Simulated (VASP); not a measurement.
# Core-hole spectrum of MgSe, part 2 of 2

Wanted: the near-edge structure of MgSe. The cell has space group Fm-3m. The start is a cell from a database of measured crystal structures.

VASP 6.6.1, plane waves and PAW; the level of theory is named at each step.

So far. Step 3 (K edge, Wyckoff site Mg a, full hole): The smoothed xx curve reaches a tenth of its top at about 1263 eV.

The database entry behind the starting cell differs from later determinations by our own check (0.1 to 0.3 % short, probably kX units), so it need not match the best structure at ambient conditions.

## (4) K edge, Wyckoff site Mg a, no hole

This step: supercell core-hole method, LDA, no hole; plane waves and PAW (Mg, Se, Mg) (VASP 6.6.1).

With CLZ = 0 the final states feel no hole, which shows what the hole does. NBANDS covers the range above the edge.

Contents of INCAR:

```
SYSTEM = MgSe
PREC = Accurate
ENCUT = 400
EDIFF = 1E-06
NELM = 100
ISMEAR = 0
SIGMA = 0.05
LREAL = .FALSE.
ALGO = Normal
GGA = CA
NBANDS = 112
LWAVE = .FALSE.
LCHARG = .FALSE.
KPAR = 8
ICORELEVEL = 2
CLNT = 1
CLN = 1
CLL = 0
CLZ = 0
CH_LSPEC = .TRUE.
CH_NEDOS = 1500
CH_SIGMA = 0.5
```

Contents of POSCAR:

```
MgSe
1.0
    0.0000000000     -5.4510000000      0.0000000000
   -5.4510000000      0.0000000000      0.0000000000
    0.0000000000      0.0000000000     -5.4510000000
Mg Se Mg
1 4 3
Direct
    0.5000000000      0.0000000000      0.5000000000
    0.0000000000      0.5000000000      0.0000000000
    0.5000000000      0.0000000000      0.0000000000
    0.0000000000      0.0000000000      0.5000000000
    0.5000000000      0.5000000000      0.5000000000
    0.0000000000      0.5000000000      0.5000000000
    0.5000000000      0.5000000000      0.0000000000
    0.0000000000      0.0000000000      0.0000000000
```

Contents of KPOINTS:

```
Automatic mesh
0
Gamma
4 4 4
0 0 0
```

Potentials, in the order of the species: Mg, Se and Mg (PBE family, release 64).

On the command line:

```bash
> mpirun -np 8 vasp_std
```

Log:

```text
[... set-up lines as in an earlier step ...]
 entering main loop
       N       E                     dE             d eps       ncg     rms          rms(c)
DAV:   1     0.104590148312E+03    0.10459E+03   -0.72179E+03  2248   0.190E+02
DAV:   2    -0.287760207349E+02   -0.13337E+03   -0.12234E+03  2768   0.588E+01
DAV:   3    -0.355003449483E+02   -0.67243E+01   -0.66126E+01  2672   0.127E+01
DAV:   4    -0.355349799506E+02   -0.34635E-01   -0.34626E-01  2616   0.875E-01
DAV:   5    -0.355352118642E+02   -0.23191E-03   -0.23191E-03  2576   0.741E-02    0.569E+00
DAV:   6    -0.343827695006E+02    0.11524E+01   -0.62068E-02  2504   0.103E+00    0.343E+00
DAV:   7    -0.341895450631E+02    0.19322E+00   -0.13634E-01  2584   0.726E-01    0.160E+00
DAV:   8    -0.341776808913E+02    0.11864E-01   -0.17749E-02  2480   0.213E-01    0.263E-01
DAV:   9    -0.341773848350E+02    0.29606E-03   -0.38121E-04  2496   0.500E-02    0.786E-02
DAV:  10    -0.341773086796E+02    0.76155E-04   -0.63767E-05  2504   0.136E-02    0.335E-02
DAV:  11    -0.341773090094E+02   -0.32980E-06   -0.95919E-06  2648   0.410E-03
   1 F= -.34177309E+02 E0= -.34177309E+02  d E =-.964745E-14
 Starting Core_Hole_Spec
 Ending Core_Hole_Spec
```

Run time: 23 s. Hardware: 8 MPI ranks of AMD EPYC 7R43, shared host; peak memory 1.7 GiB.

OUTCAR, selected parts (step 4):

```text
 Found     10 irreducible k-points:

   NELECT =      32.0000    total number of electrons

 the core state eigenenergies are
   1-  1s  -1252.0078  2s    -72.1515  2p    -38.9069
   2-  1s -12492.7270  2s  -1596.3261  2p  -1402.6611  3s   -203.1178  3p   -142.5933
       3d    -42.7975
   3-  1s -12492.7270  2s  -1596.3261  2p  -1402.6611  3s   -203.1178  3p   -142.5933
       3d    -42.7975
   4-  1s -12492.7270  2s  -1596.3261  2p  -1402.6611  3s   -203.1178  3p   -142.5933
       3d    -42.7975
   5-  1s -12492.7270  2s  -1596.3261  2p  -1402.6611  3s   -203.1178  3p   -142.5933
       3d    -42.7975
   6-  1s  -1252.0078  2s    -72.1515  2p    -38.9069
   7-  1s  -1252.0078  2s    -72.1515  2p    -38.9069
   8-  1s  -1252.0078  2s    -72.1515  2p    -38.9069

 E-fermi :   3.2449

 k-point     1 :       0.0000    0.0000    0.0000
  band No.  band energies     occupation
    ...
     12       1.1908      2.00000
     13       1.1908      2.00000
     14       2.9917      2.00000
     15       2.9917      2.00000
     16       2.9917      2.00000
     17       4.6547      0.00000
     18       4.6547      0.00000
     19       4.6547      0.00000
     20       5.4092      0.00000
     21       6.8692      0.00000
    ...

 k-point     2 :       0.2500    0.0000    0.0000
  band No.  band energies     occupation
    ...
     12       1.3910      2.00000
     13       1.3910      2.00000
     14       1.7706      2.00000
     15       2.6341      2.00000
     16       2.6341      2.00000
     17       5.2935      0.00000
     18       5.7900      0.00000
     19       5.7900      0.00000
     20       6.8171      0.00000
     21       7.1624      0.00000
    ...

  Total       -1.9727094     -1.9727094     -1.9727094     -0.0000000     -0.0000000      0.0000000
  in kB      -19.5139487    -19.5139487    -19.5139487     -0.0000000     -0.0000000      0.0000000
  external PRESSURE =     -19.5139487 kB  Pullay stress =       0.0000000 kB

  FREE ENERGIE OF THE ION-ELECTRON SYSTEM (eV)
  ---------------------------------------------------
  free  energy   TOTEN  =       -34.1773090094 eV

  energy  without entropy=      -34.1773090094  energy(sigma->0) =      -34.17730901

[... 10 parts as in an earlier step ...]

[... 4 further parts left out ...]
```

This step gave:

- free energy (TOTEN): -34.18 eV
- Fermi energy: 3.245 eV
- pressure: -1.951 GPa

The imaginary dielectric function times 10^5, xx has structure finer than the step of the table below, so its rows give means over 1 eV, whole bins alone (the curve runs from 1262 to 1306 eV). Peaks (eV: height): 1270.2: 3.21, 1274.2: 4.02, 1278.0: 2.31, 1282.1: 2.30, 1287.8: 2.92, 1290.6: 3.09, 1294.2: 2.38.

Smoothed further by a Gaussian, to a width of roughly 1 to 1.2 eV in all; heights scale with one over the cell volume; the energy axis is the program's own, and the fall at its high end is where NBANDS ends. Imaginary dielectric function times 10^5, xx against photon energy; means over each step:

```
photon energy (eV)  imaginary dielectric function times 10^5, xx
              1263                                        4.1e-5
              1264                                       0.00640
              1265                                         0.125
              1266                                         0.525
              1267                                          1.21
              1268                                          1.74
              1269                                          2.63
              1270                                          3.10
              1271                                          2.53
              1272                                          1.77
              1273                                          2.27
              1274                                          3.68
              1275                                          2.74
              1276                                          2.02
              1277                                          1.55
              1278                                          2.19
              1279                                          1.74
              1280                                          2.13
              1281                                          2.08
              1282                                          2.19
              1283                                          1.56
              1284                                          1.34
              1285                                          1.17
              1286                                          1.79
              1287                                          2.53
              1288                                          2.79
              1289                                          2.31
              1290                                          2.83
              1291                                          2.71
              1292                                          1.80
              1293                                          2.18
              1294                                          2.31
              1295                                          1.78
              1296                                         0.638
              1297                                         0.197
              1298                                         0.114
              1299                                        0.0176
              1300                                        2.2e-4
```

The smoothed xx curve reaches a tenth of its top at about 1266 eV.

## (5) Summary

This step: supercell core-hole method, LDA; plane waves and PAW (VASP 6.6.1).

No new run; the numbers come from the runs before.

Core-hole runs:

```
site       hole  cost (core minutes)
Mg a  full hole                 3.47
Mg a    no hole                 3.07
```

## (6) Summary of results

| Quantity | Value |
| --- | --- |
| K edge of Mg a, full hole | xx reaches a tenth of its top at 1262.5 eV on the program's axis; share within the next 5 eV of the next 20 eV: 32 % |
| K edge of Mg a, no hole | xx reaches a tenth of its top at 1265.7 eV on the program's axis; share within the next 5 eV of the next 20 eV: 24 % |

The Mg K edge, for light polarised along x, reaches a tenth of its top at 1262.5 eV on the program's axis. That mark passes over any weaker pre-edge, and only dipole transitions enter. In the charged run (full hole) weight just under or at the onset may be a state bound to the hole or the highest filled band counted as a final state; this wasn't checked, so onset and share of that run are in doubt. With the full hole the gap of the cell closes. Share of the first 20 eV of absorption that lies within 5 eV of the onset: 24 % with no hole and 32 % with full hole. The hole draws weight to the edge. One site of the element was run (Wyckoff letter a). With 8 atoms and a 4×4×4 mesh the peak shapes still carry the imprint of the mesh, and the holes are close enough to feel one another. The fall at the high end is where NBANDS ends. The other core electrons stay frozen, so neither the program's energy axis nor the change of TOTEN is an excitation energy; spectra are aligned at the onset when set beside measurement. Not tabulated here, as repeats of values shown or as unfit to read for their mesh, reference level or band range: gaps (K edge, supercell without a hole); pressures of a box with vacuum or a charge (K edge); core levels (K edge).

[Lines on the potential files, build, host, timing and source positions are cut from VASP's logs without a mark.]

[Logs are printed without paths, hosts, clocks, repeated set-up lines and the standing remarks that a program may print on its own settings, such as how far it seeks lower states.]

[Hosts, paths, dates, database ids (printed as entryN), source tags and the programs' standing remarks are cut or masked in the printed files.]
